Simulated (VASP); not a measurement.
# LuSe (Fm-3m) in VASP: further runs

LuSe is run at these levels: PBEsol; tasks: single point, relaxation of cell and atoms.

Everything below comes from runs of VASP 6.6.1. Logs are shortened: lines on timing, memory, paths and dates and some standing lists are left out, and cuts for length are marked.

## 1. The cell of the first run

The structure is cubic, space group Fm-3m (No. 225). The conventional cell has a = 5.552 Å, b = 5.552 Å, c = 5.552 Å, α = 90.00°, β = 90.00°, γ = 90.00°. Lu (site symmetry m-3m) has 6 Se at 2.78 Å within 3.7 Å. Se (site symmetry m-3m) has 6 Lu at 2.78 Å within 3.7 Å.

## 2. Single point, PBEsol

INCAR reads:

```
PREC     = Accurate       # precision mode
ENCUT    = 600            # plane-wave cutoff, eV
EDIFF    = 1E-6           # SCF threshold, eV
ISMEAR   = -1             # smearing method
SIGMA    = 0.08           # smearing width, eV
LREAL    = False          # projectors in reciprocal space
LASPH    = True           # aspherical terms in the spheres
NELM     = 120            # most SCF steps
ALGO     = Normal         # electronic algorithm
ISIF     = 2              # what is computed and relaxed
LWAVE    = False          # write WAVECAR
LCHARG   = False          # write CHGCAR
GGA      = PS             # functional
NBANDS   = 22             # bands
GGA_COMPAT= False
```

KPOINTS reads:

```
regular mesh
0
Gamma
  12 12 12
```

POSCAR reads:

```
LuSe
1.0
    2.7760672360      2.7760672360      0.0000000000
   -2.7760672360      2.7760672360      0.0000000000
    0.0000000000      2.7760672360      2.7760672360
Lu Se
1 1
Direct
    0.0000000000      0.0000000000      0.0000000000
    0.5000000000      0.5000000000      0.0000000000
```

Potentials or basis: VASP PAW PBE potentials, release 64 (Lu, Se).

Run with:

```console
$ cat potpaw_PBE.64/Lu/POTCAR potpaw_PBE.64/Se/POTCAR > POTCAR
$ mpirun -np 1 vasp_std > vasp.out
```

OUTCAR:

```text
PREC = Accurate
   ENCUT = 600
   EDIFF = 1E-6
   ISMEAR = -1
   LREAL = False
   LASPH = True
   NELM = 120
   ISIF = 2
   GGA = PS

 ion  position               nearest neighbor table
   1  0.000  0.000  0.000-   2 2.78   2 2.78   2 2.78   2 2.78   2 2.78   2 2.78
   2  0.500  0.500  0.000-   1 2.78   1 2.78   1 2.78   1 2.78   1 2.78   1 2.78

  LATTYP: Found a face centered cubic cell.
 ALAT       =     5.5521344720

  Lattice vectors:

 A1 = (   0.0000000000,   2.7760672360,   2.7760672360)
 A2 = (   2.7760672360,   0.0000000000,   2.7760672360)
 A3 = (   2.7760672360,   2.7760672360,   0.0000000000)

Analysis of symmetry for initial positions (statically):
=====================================================================
 Subroutine PRICEL returns:
 Original cell was already a primitive cell.

 Routine SETGRP: Setting up the symmetry group for a
 face centered cubic supercell.

 Subroutine GETGRP returns: Found 48 space group operations
 (whereof 48 operations were pure point group operations)
 out of a pool of 48 trial point group operations.

The static configuration has the point symmetry O_h .

Analysis of symmetry for dynamics (positions and initial velocities):
=====================================================================
 Subroutine PRICEL returns:
 Original cell was already a primitive cell.

 Routine SETGRP: Setting up the symmetry group for a
 face centered cubic supercell.

 Subroutine GETGRP returns: Found 48 space group operations
 (whereof 48 operations were pure point group operations)
 out of a pool of 48 trial point group operations.

The dynamic configuration has the point symmetry O_h .

 Subroutine INISYM returns: Found 48 space group operations
 (whereof 48 operations are pure point group operations),
 and found     1 'primitive' translations

----------------------------------------------------------------------------------------

                                     Primitive cell

  volume of cell :      42.7878

  direct lattice vectors                    reciprocal lattice vectors
     2.776067236  2.776067236  0.000000000     0.180110911  0.180110911 -0.180110911
    -2.776067236  2.776067236  0.000000000    -0.180110911  0.180110911 -0.180110911
     0.000000000  2.776067236  2.776067236     0.000000000  0.000000000  0.360221823

  length of vectors
     3.925951935  3.925951935  3.925951935     0.311961250  0.311961250  0.360221823

  position of ions in fractional coordinates (direct lattice)
     0.000000000  0.000000000  0.000000000
     0.500000000  0.500000000  0.000000000

  ion indices of the primitive-cell ions
   primitive index   ion index
                 1           1
                 2           2

----------------------------------------------------------------------------------------

 KPOINTS: regular mesh

Automatic generation of k-mesh.
 Grid dimensions read from file:
 generate k-points for:   12   12   12

 Generating k-lattice:

  Cartesian coordinates                     Fractional coordinates (reciprocal lattice)
     0.015009243  0.015009243 -0.015009243     0.083333333  0.000000000  0.000000000
    -0.015009243  0.015009243 -0.015009243     0.000000000  0.083333333  0.000000000
     0.000000000  0.000000000  0.030018485     0.000000000  0.000000000  0.083333333

  Length of vectors
     0.025996771  0.025996771  0.030018485

  Shift w.r.t. Gamma in fractional coordinates (k-lattice)
     0.000000000  0.000000000  0.000000000

 Subroutine IBZKPT returns following result:
 ===========================================

 Found     72 irreducible k-points:

 Following reciprocal coordinates:
            Coordinates               Weight
  0.000000  0.000000  0.000000      1.000000
  0.083333  0.000000  0.000000      8.000000
  0.166667  0.000000  0.000000      8.000000
  0.250000  0.000000  0.000000      8.000000
  0.333333  0.000000  0.000000      8.000000
  0.416667  0.000000  0.000000      8.000000
[... 16 lines left out ...]
  0.500000  0.166667  0.000000     24.000000
 -0.416667  0.166667  0.000000     24.000000
 [... further k-points ...]
   k-points           NKPTS =     72   k-points in BZ     NKDIM =     72   number of bands    NBANDS=     22
   number of dos      NEDOS =    301   number of ions     NIONS =      2
   total plane-waves  NPLWV =  32768
   dimension x,y,z NGX =    32 NGY =   32 NGZ =   32
   dimension x,y,z NGXF=    64 NGYF=   64 NGZF=   64
   ions per type =               1   1
   NGX,Y,Z   is equivalent  to a cutoff of  13.55, 13.55, 13.55 a.u.
   NGXF,Y,Z  is equivalent  to a cutoff of  27.10, 27.10, 27.10 a.u.
 SYSTEM =  unknown system
   PREC   = accura    normal or accurate (medium, high low for compatibility)
   ISTART =      0    job   : 0-new  1-cont  2-samecut
   ICHARG =      2    charge: 1-file 2-atom 10-const
   ISPIN  =      1    spin polarized calculation?
   LNONCOLLINEAR =      F non collinear calculations
   LSORBIT =      F    spin-orbit coupling
   LASPH  =      T    aspherical Exc in radial PAW
   ENCUT  =  600.0 eV  44.10 Ry    6.64 a.u.   7.84  7.84  7.84*2*pi/ulx,y,z
   NELM   =    120;   NELMIN=  2; NELMDL= -5     # of ELM steps
   EDIFF  = 0.1E-05   stopping-criterion for ELM
   LREAL  =      F    real-space projection
   EDIFFG = 0.1E-04   stopping-criterion for IOM
   NSW    =      0    number of steps for IOM
   IBRION =     -1    ionic relax: 0-MD 1-quasi-New 2-CG
   NFREE  =      0    steps in history (QN), initial steepest desc. (CG)
   ISIF   =      2    stress and relaxation
   ISYM   =      2    0-nonsym 1-usesym 2-fastsym
   POTIM  = 0.5000    time-step for ionic-motion
   TEBEG  =    0.0;   TEEND  =   0.0 temperature during run
   PSTRESS=    0.0 pullay stress
   NELECT =      31.0000    total number of electrons
   NUPDOWN=      -1.0000    fix difference up-down
   EMIN   =  10.00;   EMAX   =-10.00  energy-range for DOS
   EFERMI =   0.00;   METHOD = LEGACY
   ISMEAR =    -1;   SIGMA  =   0.08  broadening in eV -4-tet -1-fermi 0-gaus
   EFERMI_NEDOS =   21; number of points for ismear=-14 and -15
   IALGO  =     38    algorithm
   IMIX   =      4    mixing-type and parameters
     AMIX     =   0.40;   BMIX     =  1.00
     AMIX_MAG =   1.60;   BMIX_MAG =  1.00
  volume/ion in A,a.u.               =      21.39       144.37
  Fermi-wavevector in a.u.,A,eV,Ry     =   1.470355  2.778567 29.415015  2.161943
  Thomas-Fermi vector in A             =   2.585621
   LORBIT       =      0    0 simple, 1 ext, 2 COOP (PROOUT), +10 PAW based schemes
   GGA     = PS    functional components
   LHFCALC =     F    Hartree Fock is set to
   AEXX    =    0.0000 exact exchange contribution
   IVDW    =     0    specifies the selected vdW correction
   LEPSILON=     F    determine dielectric tensor
   LRPA    =     F    only Hartree local field effects (RPA)
 non-spin polarized calculation
  energy-cutoff  :      600.00
  volume of cell :       42.79
 maximum number of plane-waves:      1458
   NGX = 15   NGY = 15   NGZ = 15

 number of electron      31.0000005 magnetization

 Free energy of the ion-electron system (eV)
  ---------------------------------------------------
  ext. energy  EPLUGINS =         0.00000000
  ---------------------------------------------------
  free energy    TOTEN  =       -12.04473221 eV

  energy without entropy =      -12.02889010  energy(sigma->0) =      -12.03681116

 E-fermi :   5.8292     XC(G=0): -11.3134

 val. band max:        5.7875375993   @ k =   0.0833   0.0833   0.0000
 cond. band min:       5.8470461181   @ k =   0.0833   0.0833   0.0000
 fundamental gap:      0.0595085187
 Fermi energy:         5.8291548895

 k-point     1 :       0.0000    0.0000    0.0000
  band No.  band energies     occupation
      1     -51.4653      2.00000
      2     -22.1354      2.00000
      3     -22.1354      2.00000
      4     -22.1354      2.00000
      5     -10.0875      2.00000
      6      -0.3687      2.00000
[... 14 lines left out ...]
     21       6.5057      0.00042
     22      12.3487      0.00000

 k-point     2 :       0.0833    0.0000    0.0000
  band No.  band energies     occupation
      1     -51.4650      2.00000
      2     -22.1498      2.00000
      3     -22.1365      2.00000
      4     -22.1365      2.00000
      5     -10.0113      2.00000
      6      -0.3841      2.00000
[... 14 lines left out ...]
     21       6.8816      0.00000
     22      12.6808      0.00000

 k-point     3 :       0.1667    0.0000    0.0000
  band No.  band energies     occupation
      1     -51.4640      2.00000
      2     -22.1885      2.00000
      3     -22.1393      2.00000
      4     -22.1393      2.00000
      5      -9.7957      2.00000
      6      -0.4461      2.00000
[... 14 lines left out ...]
     21       8.0777      0.00000
     22      13.4978      0.00000

 k-point     4 :       0.2500    0.0000    0.0000
  band No.  band energies     occupation
      1     -51.4626      2.00000
      2     -22.2406      2.00000
      3     -22.1432      2.00000
      4     -22.1432      2.00000
      5      -9.4803      2.00000
      6      -0.6651      2.00000
[... 14 lines left out ...]
     21       9.3653      0.00000
     22      13.5109      0.00000

 k-point     5 :       0.3333    0.0000    0.0000
  band No.  band energies     occupation
      1     -51.4612      2.00000
      2     -22.2917      2.00000
      3     -22.1470      2.00000
      4     -22.1470      2.00000
      5      -9.1333      2.00000
      6      -1.2379      2.00000
[... 417 lines left out ...]
 k-point    22 :       0.4167    0.1667    0.0000
  band No.  band energies     occupation
      1     -51.4593      2.00000
      2     -22.3182      2.00000
      3     -22.1852      2.00000
      4     -22.1580      2.00000
      5      -8.8100      2.00000
      6      -1.5861      2.00000
[... 14 lines left out ...]
     21      11.3829      0.00000
     22      13.2125      0.00000

 k-point    23 :       0.5000    0.1667    0.0000
  band No.  band energies     occupation
      1     -51.4594      2.00000
      2     -22.3156      2.00000
      3     -22.1784      2.00000
      4     -22.1631      2.00000
      5      -8.8525      2.00000
      6      -1.5031      2.00000
[... 14 lines left out ...]
     21      11.0595      0.00000
     22      12.5987      0.00000

 k-point    24 :      -0.4167    0.1667    0.0000
  band No.  band energies     occupation
      1     -51.4601      2.00000
      2     -22.2933      2.00000
      3     -22.1694      2.00000
      4     -22.1651      2.00000
      5      -9.0327      2.00000
      6      -1.2066      2.00000
[... 14 lines left out ...]
     21      10.8209      0.00000
     22      12.9264      0.00000

 [... further k-points ...]

------------------------ aborting loop because EDIFF is reached ----------------------------------------

  FORCE on cell =-STRESS in cart. coord.  units (eV):
  Direction    XX          YY          ZZ          XY          YZ          ZX
  --------------------------------------------------------------------------------------
  -------------------------------------------------------------------------------------
  Total        0.1118644      0.1118644      0.1118644      0.0000000     -0.0000000      0.0000000
  in kB        4.1887317      4.1887317      4.1887317      0.0000000     -0.0000000      0.0000000
  external PRESSURE =       4.1887317 kB  Pullay stress =       0.0000000 kB

 VOLUME and BASIS-vectors are now :
 -----------------------------------------------------------------------------
  energy-cutoff  :      600.00
  volume of cell :       42.79
      direct lattice vectors                 reciprocal lattice vectors
     2.776067236  2.776067236  0.000000000     0.180110911  0.180110911 -0.180110911
    -2.776067236  2.776067236  0.000000000    -0.180110911  0.180110911 -0.180110911
     0.000000000  2.776067236  2.776067236     0.000000000  0.000000000  0.360221823

 POSITION                                       TOTAL-FORCE (eV/Angst)
 -----------------------------------------------------------------------------------
      0.00000      0.00000      0.00000        -0.000000      0.000000      0.000000
      0.00000      2.77607      0.00000         0.000000     -0.000000      0.000000
 -----------------------------------------------------------------------------------
    total drift:                               -0.000000      0.000000      0.000000

  FREE ENERGIE OF THE ION-ELECTRON SYSTEM (eV)
  ---------------------------------------------------
  free  energy   TOTEN  =       -12.0447322137 eV

  energy  without entropy=      -12.0288900982  energy(sigma->0) =      -12.03681116
```

Run time: 50 s. Hardware: 1 thread of Intel Xeon (Emerald Rapids), shared host; peak memory 0.25 GiB.

Results:

- Free energy: -12.0447 eV
- Pressure: 0.4 GPa
- Band gap on the k mesh: zero (an odd number of electrons rules out a gap without spin polarisation)

Levels at points of the mesh, in eV from the Fermi level:
```csv
k point,band 13,band 14,band 15,band 16,band 17,band 18,band 19,band 20
"(0.00, 0.00, 0.00)",-2.91,-2.91,-2.91,-0.26,-0.26,-0.26,0.35,0.68
"(0.50, 0.00, 0.00)",-6.01,-5.20,-5.20,1.61,2.63,2.74,2.74,5.59
"(0.50, 0.50, 0.00)",-6.01,-4.04,-4.04,-2.46,1.17,1.98,3.82,3.82
```

Caveat: the PAW data sets were made with another functional, which shifts forces and pressure a little; spin-orbit coupling is left out, which moves the levels of the heavy elements; an odd number of electrons without spin polarisation forces a metal; a magnetic or distorted state may lie lower.

## 3. Relaxation of cell and atoms, PBEsol

This run uses another cell than the first one, of 21.67 Å³/atom.

INCAR reads:

```
PREC = Accurate
ENCUT = 600
EDIFF = 1E-7
ISMEAR = -1
SIGMA = 0.08
LREAL = False
LASPH = True
NELM = 120
ALGO = Normal
ISIF = 3
LWAVE = False
LCHARG = False
GGA = PS
IBRION = 2
NSW = 100
EDIFFG = -0.002
GGA_COMPAT = False
NELMIN = 4
```

KPOINTS is that of step 2.

POSCAR reads:

```
LuSe
1.0
    2.7880000000      2.7880000000      0.0000000000
   -2.7880000000      2.7880000000      0.0000000000
    0.0000000000      2.7880000000      2.7880000000
Lu Se
1 1
Direct
    0.0000000000      0.0000000000      0.0000000000
    0.5000000000      0.5000000000      0.0000000000
```

Potentials or basis: VASP PAW PBE potentials, release 64 (Lu, Se).

Run with:

```console
$ cat potpaw_PBE.64/Lu/POTCAR potpaw_PBE.64/Se/POTCAR > POTCAR
$ mpirun -np 1 vasp_std > vasp.out
```

Wall time 2.5 min (1 thread of Intel Xeon (Emerald Rapids), shared host); peak memory 0.25 GiB.

Results (log left out):

```
Free energy                           : -12.0451 eV
Relaxed volume                        : 21.50 Å³/atom
Relaxed cell                          : a = 3.932 Å, b = 3.932 Å, c = 3.932 Å, α = 60.00°, β = 60.00°, γ = 90.00°
Space group after relaxing (to 0.1 Å) : Fm-3m (No. 225)
Energy gained by relaxing             : 0.4 meV/atom
Ionic steps                           : 3
Pressure after relaxing               : 0.0 GPa
Band gap on the k mesh                : zero (an odd number of electrons rules out a gap without spin polarisation)
```

Step by step:
| step | energy change (eV) | largest force (eV/Å) | pressure (GPa) | volume (Å³) |
| --- | --- | --- | --- | --- |
| 1 | 0.0000 | 0.0000 | -0.74 | 43.34 |
| 2 | -0.0003 | 0.0000 | 0.60 | 42.72 |
| 3 | -0.0008 | 0.0000 | 0.00 | 42.99 |

Final structure:
```xyz
2
Lattice="2.7805 2.7805 0.0000 -2.7805 2.7805 0.0000 0.0000 2.7805 2.7805" Properties=species:S:1:pos:R:3 pbc="T T T"
Lu    0.0000    2.7805    2.7805
Se    0.0000    2.7805    0.0000
```

Levels at points of the mesh, in eV from the Fermi level:
```tsv
k point	band 12	band 13	band 14	band 15	band 16	band 17	band 18	band 19
(0.00, 0.00, 0.00)	-6.02	-2.91	-2.91	-2.91	-0.25	-0.25	-0.25	0.31
(0.50, 0.00, 0.00)	-6.02	-6.02	-5.19	-5.19	1.60	2.61	2.72	2.72
(0.50, 0.50, 0.00)	-6.05	-6.02	-4.04	-4.04	-2.45	1.14	1.97	3.80
```

Caveat: the highest band is partly filled, so the run has too few bands; the PAW data sets were made with another functional, which shifts forces and pressure a little; spin-orbit coupling is left out, which moves the levels of the heavy elements; an odd number of electrons without spin polarisation forces a metal; a magnetic or distorted state may lie lower.

The gap in the log of VASP goes by the Fermi energy; the results here count the filled bands.